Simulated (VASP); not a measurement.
# CaHg (Pm-3m) in VASP: a series of runs, part 2 of 2

VASP 6.6.1. Earlier steps stand in the parts before.

### Step 6. Single point, PBEsol

This run uses another cell than the first one, of 24.67 Å³/atom.

File INCAR:

```
ALGO = Normal ; EDIFF = 1E-7
ENCUT = 520 ; GGA = PS
ISIF = 2 ; ISMEAR = -1
LASPH = T ; LCHARG = F
LREAL = F ; LWAVE = F
NBANDS = 18 ; NELM = 80
PREC = Accurate ; SIGMA = 0.1
```

File KPOINTS:

```
k-points
0
Gamma
  12 12 12
```

File POSCAR:

```
CaHg
1.0
    3.6675970808      0.0000000000      0.0000000000
    0.0000000000      3.6675970808      0.0000000000
    0.0000000000      0.0000000000      3.6675970808
Ca Hg
1 1
Direct
    0.0000000000      0.0000000000      0.0000000000
    0.5000000000      0.5000000000      0.5000000000
```

Potentials or basis: VASP PAW PBE potentials, release 64 (Ca_sv, Hg).

Launch:

```bash
> cat potpaw_PBE.64/Ca_sv/POTCAR potpaw_PBE.64/Hg/POTCAR > POTCAR
> mpirun -np 1 vasp_std > vasp.out
```

OUTCAR:

```text
EDIFF = 1E-7
   ENCUT = 520
   GGA = PS
   ISIF = 2
   ISMEAR = -1
   LASPH = T
   LREAL = F
   NELM = 80
   PREC = Accurate

 ion  position               nearest neighbor table
   1  0.000  0.000  0.000-   2 3.18   2 3.18   2 3.18   2 3.18   2 3.18   2 3.18   2 3.18   2 3.18

   2  0.500  0.500  0.500-   1 3.18   1 3.18   1 3.18   1 3.18   1 3.18   1 3.18   1 3.18   1 3.18

  LATTYP: Found a simple cubic cell.
 ALAT       =     3.6675970808

  Lattice vectors:

 A1 = (   3.6675970808,   0.0000000000,   0.0000000000)
 A2 = (   0.0000000000,   3.6675970808,   0.0000000000)
 A3 = (   0.0000000000,   0.0000000000,   3.6675970808)

Analysis of symmetry for initial positions (statically):
=====================================================================
 Subroutine PRICEL returns:
 Original cell was already a primitive cell.

 Routine SETGRP: Setting up the symmetry group for a
 simple cubic supercell.

[... 161 lines left out ...]
  ---------------------------------------------------
  free energy    TOTEN  =        -3.93992756 eV

  energy without entropy =       -3.90293674  energy(sigma->0) =       -3.92143215

 E-fermi :   3.5639     XC(G=0): -10.2611

 val. band max:        3.5434758147   @ k =   0.5000   0.5000   0.4167
 cond. band min:       3.5877079066   @ k =   0.2500   0.0833   0.0000
 fundamental gap:      0.0442320919
 Fermi energy:         3.5638749269

 k-point     1 :       0.0000    0.0000    0.0000
  band No.  band energies     occupation
      1     -37.3701      2.00000
      2     -18.4212      2.00000
      3     -18.4212      2.00000
      4     -18.4212      2.00000
      5      -4.1099      2.00000
      6      -4.1099      2.00000
[... 481 lines left out ...]
      5      -3.9906      2.00000
      6      -3.9528      2.00000
[... 10 lines left out ...]
     17       9.5266      0.00000
     18      11.0252      0.00000

 [... further k-points ...]

------------------------ aborting loop because EDIFF is reached ----------------------------------------

  FORCE on cell =-STRESS in cart. coord.  units (eV):
  Direction    XX          YY          ZZ          XY          YZ          ZX
  --------------------------------------------------------------------------------------
  -------------------------------------------------------------------------------------
  Total        0.6413809      0.6413809      0.6413809     -0.0000000     -0.0000000      0.0000000
  in kB       20.8296379     20.8296379     20.8296379     -0.0000000     -0.0000000      0.0000000
  external PRESSURE =      20.8296379 kB  Pullay stress =       0.0000000 kB

 VOLUME and BASIS-vectors are now :
 -----------------------------------------------------------------------------
  energy-cutoff  :      520.00
  volume of cell :       49.33
      direct lattice vectors                 reciprocal lattice vectors
     3.667597081  0.000000000  0.000000000     0.272658086  0.000000000  0.000000000
     0.000000000  3.667597081  0.000000000     0.000000000  0.272658086  0.000000000
     0.000000000  0.000000000  3.667597081     0.000000000  0.000000000  0.272658086

 POSITION                                       TOTAL-FORCE (eV/Angst)
 -----------------------------------------------------------------------------------
      0.00000      0.00000      0.00000         0.000000      0.000000      0.000000
      1.83380      1.83380      1.83380         0.000000      0.000000      0.000000
 -----------------------------------------------------------------------------------
    total drift:                               -0.000000      0.000000      0.000000

  FREE ENERGIE OF THE ION-ELECTRON SYSTEM (eV)
  ---------------------------------------------------
  free  energy   TOTEN  =        -3.9399275591 eV

  energy  without entropy=       -3.9029367382  energy(sigma->0) =       -3.92143215
```

OSZICAR:

```text
N       E                     dE             d eps       ncg     rms          rms(c)
DAV:   1     0.175409269316E+03    0.17541E+03   -0.11300E+04  3024   0.120E+03
DAV:   2     0.904307185989E+00   -0.17450E+03   -0.16876E+03  3168   0.320E+02
DAV:   3    -0.424189711460E+01   -0.51462E+01   -0.50947E+01  4096   0.571E+01
DAV:   4    -0.439508027366E+01   -0.15318E+00   -0.15271E+00  4038   0.683E+00
DAV:   5    -0.439651207643E+01   -0.14318E-02   -0.14315E-02  3760   0.691E-01    0.430E+00
DAV:   6    -0.395846365053E+01    0.43805E+00   -0.14544E+00  3610   0.102E+01    0.267E+00
DAV:   7    -0.394644293660E+01    0.12021E-01   -0.62474E-02  3298   0.200E+00    0.145E+00
DAV:   8    -0.394007415004E+01    0.63688E-02   -0.90722E-03  3366   0.102E+00    0.120E-01
DAV:   9    -0.393992719310E+01    0.14696E-03   -0.50553E-04  4632   0.181E-01    0.438E-02
DAV:  10    -0.393992531224E+01    0.18809E-05   -0.44183E-05  3868   0.418E-02    0.946E-03
DAV:  11    -0.393992721197E+01   -0.18997E-05   -0.84823E-06  4242   0.172E-02    0.428E-03
DAV:  12    -0.393992758539E+01   -0.37342E-06   -0.53807E-07  3552   0.629E-03    0.113E-03
DAV:  13    -0.393992755912E+01    0.26274E-07   -0.25592E-08  1820   0.137E-03
   1 F= -.39399276E+01 E0= -.39214321E+01  d E =-.369908E-01
```

It took 22 s on 1 thread of Intel Xeon 6975P-C (Granite Rapids), shared host; peak memory 0.21 GiB.

What came out:

```yaml
Free_energy: -3.9399 eV
Pressure: 2.1 GPa
Band_gap_on_the_k_mesh: zero (bands 11 and 12 overlap by 2.68 eV)
```

Caveat: the PAW data sets were made with another functional, which shifts forces and pressure a little; spin-orbit coupling is left out, which moves the levels of the heavy elements.

### Step 7. The runs side by side

```tsv
cell	gap on the mesh (eV)	pressure (GPa)
a = 3.464 Å, 2 atoms	none	15.2
a = 3.525 Å, 2 atoms	none	10.2
a = 3.570 Å, 2 atoms	none	7.1
a = 3.624 Å, 2 atoms	none	4.1
a = 3.668 Å, 2 atoms	none	2.1
```

Alike in all rows: task single point; level PBEsol; potentials or basis VASP PAW PBE potentials, release 64 (Ca_sv, Hg); no spin polarisation; k mesh 12 × 12 × 12; cutoff (eV) 520; smearing fermi-dirac 0.1 eV.

Caveats: the PAW data sets were made with another functional, which shifts forces and pressure a little; spin-orbit coupling is left out, which moves the levels of the heavy elements; the cell stands under pressure (at least some runs).

Absolute energies hang on the potentials; compare differences alone.
